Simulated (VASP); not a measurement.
# BaGa2H2 (P-3m1) in VASP: single point with PBEsol

Aim: the single point of BaGa2H2 with PBEsol.

All numbers are computed with VASP 6.6.1; they aren't measurements. Logs are shortened: lines on timing, memory, paths and dates and some standing lists are left out, and cuts for length are marked.

### Step 1. The cell of the first run

The structure is trigonal, space group P-3m1 (No. 164). The conventional cell has a = 4.529 Å, b = 4.529 Å, c = 4.899 Å, α = 90.00°, β = 90.00°, γ = 120.00°. Within 3.5 Å of Ba (site symmetry -3m) lie 6 H at 2.68 Å and 6 Ga at 3.48 Å. Ga (site symmetry 3m) has 1 H at 1.69 Å within 2.2 Å. H (site symmetry 3m) has 1 Ga at 1.69 Å within 2.2 Å.

### Step 2. Single point, PBEsol

INCAR reads:

```
SYSTEM = BaGa2H2
ALGO = Normal ; EDIFF = 1E-6
ENCUT = 520 ; GGA = PS
ISIF = 2 ; ISMEAR = 0
LASPH = .True. ; LCHARG = .False.
LREAL = .False. ; LWAVE = .False.
NBANDS = 27 ; NELM = 100
PREC = Accurate ; SIGMA = 0.15
```

KPOINTS reads:

```
k-points
0
Gamma
  12 12 12
  0 0 0
```

POSCAR reads:

```
BaGa2H2
1.0
    4.5285988553      0.0000000000      0.0000000000
   -2.2642994276      3.9218816522      0.0000000000
    0.0000000000      0.0000000000      4.8991000000
Ba Ga H
1 2 2
Direct
    0.0000000000      0.0000000000      0.0000000000
    0.3333333333      0.6666666667      0.4680000000
    0.6666666667      0.3333333333      0.5320000000
    0.3333333333      0.6666666667      0.1232000000
    0.6666666667      0.3333333333      0.8768000000
```

Potentials or basis: VASP PAW PBE potentials, release 64 (Ba_sv, Ga_d, H).

Launch:

```console
cat potpaw_PBE.64/Ba_sv/POTCAR potpaw_PBE.64/Ga_d/POTCAR potpaw_PBE.64/H/POTCAR > POTCAR
mpirun -np 1 vasp_std > vasp.out
```

OUTCAR:

```text
SYSTEM = BaGa2H2
   EDIFF = 1E-6
   ENCUT = 520
   GGA = PS
   ISIF = 2
   ISMEAR = 0
   LASPH = .True.
   LREAL = .False.
   NELM = 100
   PREC = Accurate

 ion  position               nearest neighbor table
   1  0.000  0.000  0.000-   4 2.68   5 2.68   4 2.68   5 2.68   5 2.68   4 2.68   2 3.48   3 3.48
                             2 3.48   3 3.48   2 3.48   3 3.48   3 3.69   2 3.69   2 3.69   3 3.69
   2  0.333  0.667  0.468-   4 1.69   3 2.63   3 2.63   3 2.63   1 3.48   1 3.48   1 3.48   1 3.69
                             1 3.69   1 3.69
   3  0.667  0.333  0.532-   5 1.69   2 2.63   2 2.63   2 2.63   1 3.48   1 3.48   1 3.48   1 3.69
                             1 3.69   1 3.69
   4  0.333  0.667  0.123-   2 1.69   1 2.68   1 2.68   1 2.68
   5  0.667  0.333  0.877-   3 1.69   1 2.68   1 2.68   1 2.68

  LATTYP: Found a hexagonal cell.
 ALAT       =     4.5285988553
 C/A-ratio  =     1.0818136374

  Lattice vectors:

 A1 = (   4.5285988553,   0.0000000000,   0.0000000000)
 A2 = (  -2.2642994276,   3.9218816522,   0.0000000000)
 A3 = (   0.0000000000,   0.0000000000,   4.8991000000)

Analysis of symmetry for initial positions (statically):
=====================================================================
 Subroutine PRICEL returns:
 Original cell was already a primitive cell.

 Routine SETGRP: Setting up the symmetry group for a
 hexagonal supercell.

 Subroutine GETGRP returns: Found 12 space group operations
 (whereof 12 operations were pure point group operations)
 out of a pool of 24 trial point group operations.

The static configuration has the point symmetry D_3d.

Analysis of symmetry for dynamics (positions and initial velocities):
=====================================================================
 Subroutine PRICEL returns:
 Original cell was already a primitive cell.

 Routine SETGRP: Setting up the symmetry group for a
 hexagonal supercell.

 Subroutine GETGRP returns: Found 12 space group operations
 (whereof 12 operations were pure point group operations)
 out of a pool of 24 trial point group operations.

The dynamic configuration has the point symmetry D_3d.

 Subroutine INISYM returns: Found 12 space group operations
 (whereof 12 operations are pure point group operations),
 and found     1 'primitive' translations

----------------------------------------------------------------------------------------

                                     Primitive cell

  volume of cell :      87.0111
[... 92 lines left out ...]
   LASPH  =      T    aspherical Exc in radial PAW
   ENCUT  =  520.0 eV  38.22 Ry    6.18 a.u.   8.42  8.42  9.11*2*pi/ulx,y,z
   NELM   =    100;   NELMIN=  2; NELMDL= -5     # of ELM steps
   EDIFF  = 0.1E-05   stopping-criterion for ELM
   LREAL  =      F    real-space projection
   EDIFFG = 0.1E-04   stopping-criterion for IOM
   NSW    =      0    number of steps for IOM
   IBRION =     -1    ionic relax: 0-MD 1-quasi-New 2-CG
   NFREE  =      0    steps in history (QN), initial steepest desc. (CG)
   ISIF   =      2    stress and relaxation
   ISYM   =      2    0-nonsym 1-usesym 2-fastsym
   POTIM  = 0.5000    time-step for ionic-motion
   TEBEG  =    0.0;   TEEND  =   0.0 temperature during run
   PSTRESS=    0.0 pullay stress
   NELECT =      38.0000    total number of electrons
   NUPDOWN=      -1.0000    fix difference up-down
   EMIN   =  10.00;   EMAX   =-10.00  energy-range for DOS
   EFERMI =   0.00;   METHOD = LEGACY
   ISMEAR =     0;   SIGMA  =   0.15  broadening in eV -4-tet -1-fermi 0-gaus
   EFERMI_NEDOS =   21; number of points for ismear=-14 and -15
   IALGO  =     38    algorithm
   IMIX   =      4    mixing-type and parameters
     AMIX     =   0.40;   BMIX     =  1.00
     AMIX_MAG =   1.60;   BMIX_MAG =  1.00
  volume/ion in A,a.u.               =      17.40       117.44
  Fermi-wavevector in a.u.,A,eV,Ry     =   1.242065  2.347163 20.990070  1.542727
  Thomas-Fermi vector in A             =   2.376436
   LORBIT       =      0    0 simple, 1 ext, 2 COOP (PROOUT), +10 PAW based schemes
   GGA     = PS    functional components
   LHFCALC =     F    Hartree Fock is set to
   AEXX    =    0.0000 exact exchange contribution
   IVDW    =     0    specifies the selected vdW correction
   LEPSILON=     F    determine dielectric tensor
   LRPA    =     F    only Hartree local field effects (RPA)
 non-spin polarized calculation
 Gauss-broadening in eV      SIGMA  =   0.15
  energy-cutoff  :      520.00
  volume of cell :       87.01
 maximum number of plane-waves:      2376
 NGX is ok and might be reduce to    36
   NGX = 17   NGY = 17   NGZ = 19

 number of electron      37.9999986 magnetization

 Free energy of the ion-electron system (eV)
  ---------------------------------------------------
  ext. energy  EPLUGINS =         0.00000000
  ---------------------------------------------------
  free energy    TOTEN  =       -17.79162042 eV

  energy without entropy =      -17.78847418  energy(sigma->0) =      -17.79004730

 E-fermi :   3.5703     XC(G=0):  -9.9076

 val. band max:        3.5394757879   @ k =   0.0833   0.0000   0.3333
 cond. band min:       3.5811673526   @ k =   0.5000   0.0000   0.0833
 fundamental gap:      0.0416915647
 Fermi energy:         3.5703373437

 k-point     1 :       0.0000    0.0000    0.0000
  band No.  band energies     occupation
      1     -24.2842      2.00000
      2     -11.1932      2.00000
      3     -11.0736      2.00000
      4     -11.0736      2.00000
      5     -11.0731      2.00000
      6     -11.0731      2.00000
[... 709 lines left out ...]
     26       8.2548      0.00000
     27       8.8283      0.00000

 [... further k-points ...]
[... 5 lines left out ...]
  --------------------------------------------------------------------------------------
  -------------------------------------------------------------------------------------
  Total       -0.7736577     -0.7736577     -0.7231946     -0.0000000     -0.0000000     -0.0000000
  in kB      -14.2457328    -14.2457328    -13.3165307     -0.0000000     -0.0000000     -0.0000000
  external PRESSURE =     -13.9359988 kB  Pullay stress =       0.0000000 kB

 VOLUME and BASIS-vectors are now :
 -----------------------------------------------------------------------------
  energy-cutoff  :      520.00
  volume of cell :       87.01
      direct lattice vectors                 reciprocal lattice vectors
     4.528598855  0.000000000  0.000000000     0.220818852  0.127489824  0.000000000
    -2.264299428  3.921881652  0.000000000     0.000000000  0.254979647  0.000000000
     0.000000000  0.000000000  4.899100000     0.000000000  0.000000000  0.204119124

 POSITION                                       TOTAL-FORCE (eV/Angst)
 -----------------------------------------------------------------------------------
      0.00000      0.00000      0.00000        -0.000000      0.000000     -0.000000
     -0.00000      2.61459      2.29278         0.000000     -0.000000      0.077017
      2.26430      1.30729      2.60632        -0.000000      0.000000     -0.077017
     -0.00000      2.61459      0.60357        -0.000000      0.000000      0.005070
      2.26430      1.30729      4.29553        -0.000000      0.000000     -0.005070
 -----------------------------------------------------------------------------------
    total drift:                               -0.000000      0.000000      0.000000

  FREE ENERGIE OF THE ION-ELECTRON SYSTEM (eV)
  ---------------------------------------------------
  free  energy   TOTEN  =       -17.7916204206 eV

  energy  without entropy=      -17.7884741839  energy(sigma->0) =      -17.79004730
```

OSZICAR:

```text
N       E                     dE             d eps       ncg     rms          rms(c)
DAV:   1     0.289570776861E+03    0.28957E+03   -0.18290E+04 10594   0.204E+03
DAV:   2     0.153543647499E+02   -0.27422E+03   -0.26363E+03 11373   0.457E+02
DAV:   3    -0.173024165240E+02   -0.32657E+02   -0.32245E+02 12866   0.132E+02
DAV:   4    -0.184141012867E+02   -0.11117E+01   -0.11080E+01 14532   0.241E+01
DAV:   5    -0.184445881966E+02   -0.30487E-01   -0.30458E-01 14194   0.328E+00    0.588E+00
DAV:   6    -0.179130616887E+02    0.53153E+00   -0.63995E-01 17023   0.104E+01    0.318E+00
DAV:   7    -0.177877356914E+02    0.12533E+00   -0.61094E-01 13544   0.453E+00    0.729E-01
DAV:   8    -0.177914527508E+02   -0.37171E-02   -0.90750E-02 11644   0.233E+00    0.320E-01
DAV:   9    -0.177915347559E+02   -0.82005E-04   -0.67253E-03 16148   0.502E-01    0.784E-02
DAV:  10    -0.177916103841E+02   -0.75628E-04   -0.36478E-04 11879   0.114E-01    0.181E-02
DAV:  11    -0.177916203260E+02   -0.99419E-05   -0.30993E-05 15326   0.273E-02    0.101E-02
DAV:  12    -0.177916204206E+02   -0.94571E-07   -0.53120E-06 10414   0.130E-02
   1 F= -.17791620E+02 E0= -.17790047E+02  d E =-.314624E-02
```

stdout:

```text
POSCAR found type information on POSCAR BaGaH
 POSCAR found :  3 types and       5 ions
 scaLAPACK will be used
 -----------------------------------------------------------------------------
|                                                                             |
|                                                                             |
|     You enforced a specific xc type in the INCAR file but a different       |
|     I HOPE YOU KNOW WHAT YOU ARE DOING!                                     |
|                                                                             |
 -----------------------------------------------------------------------------

 LDA part: xc-table for (Slater+PW92), standard interpolation
 POSCAR, INCAR and KPOINTS ok, starting setup
 FFT: planning ... GRIDC
 FFT: planning ... GRID_SOFT
 FFT: planning ... GRID
 WAVECAR not read
 entering main loop
```

Run time: 8.9 min. Hardware: 1 thread of Intel Xeon 8259CL, shared host; peak memory 0.54 GiB.

What came out:

```
Free energy            : -17.7916 eV
Pressure               : -1.4 GPa
Largest force          : 0.077 eV/Å
Band gap on the k mesh : zero (bands 19 and 20 overlap by 0.68 eV)
```

Forces on the atoms (eV/Å):
```
Ba   0.000  0.000  0.000
Ga   0.000  0.000  0.077
Ga   0.000  0.000 -0.077
H    0.000  0.000  0.005
H    0.000  0.000 -0.005
```

Caveat: the PAW data sets were made with another functional, which shifts forces and pressure a little; spin-orbit coupling is left out, which moves the levels of the heavy elements.

The gap in the log of VASP goes by the Fermi energy; the results here count the filled bands.